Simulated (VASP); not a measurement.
## Na2S: cell size against the level of theory

Aim: relax Na2S at several levels and hold each cell against experiment. The levels: PBE, LDA, r2SCAN and PBE + D3(BJ). LASPH is on for some levels and off for others; the table marks which. The start is a cell from a database of measured crystal structures.

Main program and level: VASP 6.6.1; PBE; plane waves and PAW (Na_pv, S), in the first sound run; inputs show where later runs differ.

The database entry behind the starting cell differs from later determinations by our own check (about 0.15 % long), so it need not match the best structure at ambient conditions.

## Step 1: The structure

Before any relaxation, the start is as follows. It takes space group Fm-3m (No. 225, cubic). Conventional cell: a = 6.547 Å, b = 6.547 Å, c = 6.547 Å, α = 90.00°, β = 90.00°, γ = 90.00°. Nearest to Na lie 4 S at 2.83 Å. Nearest to S lie 8 Na at 2.83 Å. Farther neighbours and most contacts between anions are not listed.

## Step 2: Relaxation with PBE

Properties are meant for the cell that this level of theory prefers, so cell and atoms are relaxed first (ISIF = 3) until forces and stress are small; EDIFFG sets the threshold. PBE, the usual starting point, adds the gradient of the density.

File INCAR:

```
SYSTEM = Na2S
PREC = Accurate
ENCUT = 520
EDIFF = 1E-06
NELM = 100
ISMEAR = -1
SIGMA = 0.05
LREAL = .FALSE.
ALGO = Normal
GGA = PE
NBANDS = 16
LORBIT = 11
LWAVE = .FALSE.
LCHARG = .FALSE.
KPAR = 2
IBRION = 2
NSW = 60
ISIF = 3
EDIFFG = -0.01
```

File POSCAR:

```
Na2S
1.0
    0.0000000000      3.2735000000      3.2735000000
    3.2735000000      0.0000000000      3.2735000000
    3.2735000000      3.2735000000      0.0000000000
Na S
2 1
Direct
    0.2500000000      0.2500000000      0.2500000000
    0.7500000000      0.7500000000      0.7500000000
    0.0000000000      0.0000000000      0.0000000000
```

File KPOINTS:

```
Automatic mesh
0
Gamma
6 6 6
0 0 0
```

PAW data sets: Na_pv and S (PBE family, release 64).

Run with:

```sh
mpirun -np 2 vasp_std
```

The program printed:

```text
[banner, memory and clock lines left out]
running    2 mpi-ranks, on    1 nodes
 distrk:  each k-point on    1 cores,    2 groups
 distr:  one band on    1 cores,    1 groups

 POSCAR found type information on POSCAR NaS
 POSCAR found :  2 types and       3 ions
 LDA part: xc-table for (Slater+PW92), standard interpolation
 POSCAR, INCAR and KPOINTS ok, starting setup
 FFT: planning ... GRIDC
 FFT: planning ... GRID_SOFT
 FFT: planning ... GRID
 WAVECAR not read
 entering main loop
       N       E                     dE             d eps       ncg     rms          rms(c)
DAV:   1     0.147433922528E+03    0.14743E+03   -0.10523E+04   520   0.130E+03
DAV:   2    -0.781828526140E+00   -0.14822E+03   -0.14403E+03   576   0.342E+02
DAV:   3    -0.106815340696E+02   -0.98997E+01   -0.98675E+01   640   0.868E+01
DAV:   4    -0.108232123677E+02   -0.14168E+00   -0.14161E+00   632   0.118E+01
DAV:   5    -0.108266314713E+02   -0.34191E-02   -0.34189E-02   688   0.169E+00    0.370E+00
DAV:   6    -0.100171256815E+02    0.80951E+00   -0.16865E+00   672   0.585E+00    0.295E+00
DAV:   7    -0.996427723074E+01    0.52848E-01   -0.23533E-01   592   0.213E+00    0.194E+00
DAV:   8    -0.997380989132E+01   -0.95327E-02   -0.19151E-02   560   0.116E+00    0.599E-01
DAV:   9    -0.997391847565E+01   -0.10858E-03   -0.44228E-04   680   0.129E-01    0.680E-01
DAV:  10    -0.997571704581E+01   -0.17986E-02   -0.31677E-03   520   0.366E-01    0.577E-01
DAV:  11    -0.997543069835E+01    0.28635E-03   -0.75318E-04   640   0.121E-01    0.209E-01
DAV:  12    -0.997540805578E+01    0.22643E-04   -0.75634E-05   544   0.512E-02    0.935E-02
DAV:  13    -0.997539869982E+01    0.93560E-05   -0.25509E-05   656   0.210E-02    0.504E-02
DAV:  14    -0.997539794365E+01    0.75618E-06   -0.11711E-05   584   0.175E-02    0.135E-03
DAV:  15    -0.997539794527E+01   -0.16221E-08   -0.13474E-07   424   0.248E-03
   1 F= -.99753979E+01 E0= -.99753979E+01  d E =-.997540E+01
 curvature:   0.00 expect dE= 0.000E+00 dE for cont linesearch  0.000E+00
 trial: gam= 0.00000 g(F)=  0.187E-44 g(S)=  0.821E-03 ort = 0.000E+00 (trialstep = 0.100E+01)
 search vector abs. value=  0.821E-03
 bond charge predicted
       N       E                     dE             d eps       ncg     rms          rms(c)
DAV:   1    -0.998025839528E+01   -0.48605E-02   -0.10547E-01   632   0.514E+00    0.456E-01
DAV:   2    -0.997684264222E+01    0.34158E-02   -0.52375E-03   648   0.793E-01    0.206E-01
DAV:   3    -0.997606545066E+01    0.77719E-03   -0.12951E-03   616   0.461E-01    0.909E-02
DAV:   4    -0.997597391671E+01    0.91534E-04   -0.51737E-05   616   0.565E-02    0.375E-02
DAV:   5    -0.997595855305E+01    0.15364E-04   -0.30059E-06   560   0.153E-02    0.140E-02
DAV:   6    -0.997595792725E+01    0.62580E-06   -0.28872E-07   304   0.838E-03
   2 F= -.99759579E+01 E0= -.99759579E+01  d E =-.559982E-03
 trial-energy change:   -0.000560  1 .order   -0.000525   -0.000821   -0.000230
 step:   1.2691(harm=  1.3894)  dis= 0.00000  next Energy=    -9.975990 (dE=-0.592E-03)
 bond charge predicted
       N       E                     dE             d eps       ncg     rms          rms(c)
DAV:   1    -0.997633378039E+01   -0.37523E-03   -0.76490E-03   632   0.138E+00    0.122E-01
DAV:   2    -0.997608907143E+01    0.24471E-03   -0.38010E-04   648   0.213E-01    0.551E-02
DAV:   3    -0.997603213617E+01    0.56935E-04   -0.93819E-05   616   0.124E-01    0.248E-02
DAV:   4    -0.997602423954E+01    0.78966E-05   -0.36562E-06   512   0.153E-02    0.998E-03
DAV:   5    -0.997602264380E+01    0.15957E-05   -0.25944E-07   280   0.557E-03    0.329E-03
DAV:   6    -0.997602253433E+01    0.10947E-06   -0.62686E-08   256   0.396E-03
   3 F= -.99760225E+01 E0= -.99760225E+01  d E =-.624589E-03
 curvature:  -0.63 expect dE=-0.201E-04 dE for cont linesearch -0.201E-04
 trial: gam=-0.15839 g(F)=  0.442E-46 g(S)=  0.320E-04 ort = 0.162E-03 (trialstep = 0.105E+01)
 search vector abs. value=  0.124E-05
 reached required accuracy - stopping structural energy minimisation
```

It took 10 s on 2 MPI ranks of Intel Xeon 6975P-C (Granite Rapids), shared host; peak memory 0.39 GiB; 18 s of CPU time.

Lines that name or quote the potential files are left out of all logs, and their timing lines are given in words.

From OUTCAR (step 2):

```text
ion  position               nearest neighbor table
   1  0.250  0.250  0.250-
   2  0.750  0.750  0.750-
   3  0.000  0.000  0.000-

  LATTYP: Found a face centered cubic cell.
 ALAT       =     6.5470000000

 Subroutine GETGRP returns: Found 48 space group operations
 (whereof 48 operations were pure point group operations)

The static configuration has the point symmetry O_h .

 Found     16 irreducible k-points:

   k-points           NKPTS =     16   k-points in BZ     NKDIM =     16   number of bands    NBANDS=     16

   dimension x,y,z NGX =    36 NGY =   36 NGZ =   36
   dimension x,y,z NGXF=    72 NGYF=   72 NGZF=   72

   ENCUT  =  520.0 eV  38.22 Ry    6.18 a.u.   8.61  8.61  8.61*2*pi/ulx,y,z

   NELECT =      20.0000    total number of electrons

 k-points in reciprocal lattice and weights: Automatic mesh
   0.00000000  0.00000000  0.00000000       0.005
   0.16666667  0.00000000  0.00000000       0.037
   0.33333333  0.00000000  0.00000000       0.037
   0.50000000  0.00000000  0.00000000       0.019
   0.16666667  0.16666667  0.00000000       0.028
   0.33333333  0.16666667  0.00000000       0.111
   0.50000000  0.16666667  0.00000000       0.111
  -0.33333333  0.16666667  0.00000000       0.111
  -0.16666667  0.16666667  0.00000000       0.056
[...]
-0.33333333  0.33333333  0.16666667       0.111
  -0.33333333  0.50000000  0.16666667       0.056

 average (electrostatic) potential at core
       1 -47.8984       2 -47.8984       3 -88.7262

 E-fermi :   1.2853

 k-point     1 :       0.0000    0.0000    0.0000
  band No.  band energies     occupation
    ...
      6     -22.0699      2.00000
      7      -9.9837      2.00000
      8       0.1435      2.00000
      9       0.1435      2.00000
     10       0.1435      2.00000
     11       2.5936      0.00000
     12       7.8485      0.00000
     13       7.8485      0.00000
     14       7.8485      0.00000
     15       9.4742      0.00000
    ...

 k-point     2 :       0.1667    0.0000    0.0000
  band No.  band energies     occupation
    ...
      6     -22.0736      2.00000
      7      -9.9261      2.00000
      8      -0.4335      2.00000
      9       0.1092      2.00000
     10       0.1092      2.00000
     11       3.3509      0.00000
     12       7.4712      0.00000
     13       7.9480      0.00000
     14       7.9480      0.00000
     15       9.0175      0.00000
    ...

 k-point     3 :       0.3333    0.0000    0.0000
  band No.  band energies     occupation
    ...
      6     -22.0835      2.00000
      7      -9.8069      2.00000
      8      -1.1853      2.00000
      9       0.0437      2.00000
     10       0.0437      2.00000
     11       4.4436      0.00000
     12       6.8494      0.00000
     13       7.5140      0.00000
     14       7.5140      0.00000
     15       9.8644      0.00000
    ...

  Total        0.0257373      0.0257373      0.0257373     -0.0000000      0.0000000      0.0000000
  in kB        0.5831004      0.5831004      0.5831004     -0.0000000      0.0000000      0.0000000
  external PRESSURE =       0.5831004 kB  Pullay stress =       0.0000000 kB

  energy-cutoff  :      520.00
  volume of cell :       70.72
      direct lattice vectors                 reciprocal lattice vectors
     0.000000000  3.282213191  3.282213191    -0.152336235  0.152336235  0.152336235
     3.282213191 -0.000000000  3.282213191     0.152336235 -0.152336235  0.152336235
     3.282213191  3.282213191  0.000000000     0.152336235  0.152336235 -0.152336235

 POSITION                                       TOTAL-FORCE (eV/Angst)
 -----------------------------------------------------------------------------------
      1.64111      1.64111      1.64111         0.000000      0.000000      0.000000
      4.92332      4.92332      4.92332        -0.000000     -0.000000     -0.000000
      0.00000     -0.00000      0.00000         0.000000      0.000000      0.000000
 -----------------------------------------------------------------------------------
    total drift:                                0.000000      0.000000      0.000000

  FREE ENERGIE OF THE ION-ELECTRON SYSTEM (eV)
  ---------------------------------------------------
  free  energy   TOTEN  =        -9.9760225343 eV

  energy  without entropy=       -9.9760225343  energy(sigma->0) =       -9.97602253

 reached required accuracy - stopping structural energy minimisation

 total charge
# of ion       s       p       d       tot
------------------------------------------
    1        0.065   5.986   0.000   6.052
    2        0.065   5.986   0.000   6.052
    3        1.311   2.428   0.000   3.739
--------------------------------------------------
tot          1.441  14.401   0.000  15.842

[... 3 further parts left out ...]
```

CONTCAR:

```
Na2S
   1.00000000000000
     0.0000000000000000    3.2822131906425596    3.2822131906425596
     3.2822131906425596   -0.0000000000000000    3.2822131906425596
     3.2822131906425596    3.2822131906425596    0.0000000000000000
  Na              S
     2     1
Direct
     0.2500000000000000    0.2500000000000000    0.2500000000000000
     0.7500000000000000    0.7500000000000000    0.7500000000000000
     0.0000000000000000    0.0000000000000000    0.0000000000000000
```

The gap is read on the k-mesh alone, so it is an upper bound where the band edges lie off the mesh. The run keeps the 48 symmetry operations of its start, so it cannot find a distortion of lower symmetry.

Relaxation path:

| step | energy less that of the first step (eV) | largest force (eV/Å) | pressure (GPa) | volume (Å³) |
| --- | --- | --- | --- | --- |
| 1 | 0.0000 | 0.0000 | 0.30 | 70.16 |
| 2 | -0.0006 | 0.0000 | 0.08 | 70.60 |
| 3 | -0.0006 | 0.0000 | 0.06 | 70.72 |

```csv
"conventional cell, symmetrised",before,after,change
a (Å),6.547,6.564,+0.3 %
b (Å),6.547,6.564,+0.3 %
c (Å),6.547,6.564,+0.3 %
volume (Å³/atom),23.39,23.57,+0.8 %
```

Final coordinates:

```cif
data_structure
_symmetry_space_group_name_H-M 'P 1'
_symmetry_Int_Tables_number 1
_cell_length_a 4.6418
_cell_length_b 4.6418
_cell_length_c 4.6418
_cell_angle_alpha 60.000
_cell_angle_beta 60.000
_cell_angle_gamma 60.000
_cell_volume 70.72
loop_
_atom_site_label
_atom_site_type_symbol
_atom_site_fract_x
_atom_site_fract_y
_atom_site_fract_z
_atom_site_occupancy
Na1 Na 0.25000 0.25000 0.25000 1
Na2 Na 0.75000 0.75000 0.75000 1
S3 S 0.00000 0.00000 0.00000 1
```

Numbers from this step:

```yaml
electrons: 20
bands: 16
irreducible_k_points: 16
symmetry_operations: 48
free_energy_toten: -9.976 eV
fermi_energy: 1.285 eV
pressure: 0.05831 GPa
metallic: no
valence_top_at_k: 0, 0, 0
conduction_bottom_at_k: 0, 0, 0
least_direct_gap_at_k: 0, 0, 0
scf_cycles_over_all_ionic_steps: 27
gap_on_the_k_mesh: 2.450 eV
least_direct_gap_on_the_k_mesh: 2.450 eV
```

It ends with forces that vanish by symmetry and a pressure of 0.06 GPa. The volume lies +0.8 % from that of the database's start. The conventional cell has a = 6.564 Å.

(Part 1 of 2 ends here.)

[Lines on the potential files, build, host, timing and source positions are cut from VASP's logs without a mark.]

[Logs are printed without paths, hosts, clocks, repeated set-up lines and the standing remarks that a program may print on its own settings, such as how far it seeks lower states.]

[Hosts, paths, dates, database ids (printed as entryN), source tags and the programs' standing remarks are cut or masked in the printed files.]

[A measured line is paired with the nearest computed mode of its activity, which favours agreement.]

[In band tables of VASP the shares of atoms and orbitals are scaled to a sum of 1 inside the atoms' spheres.]
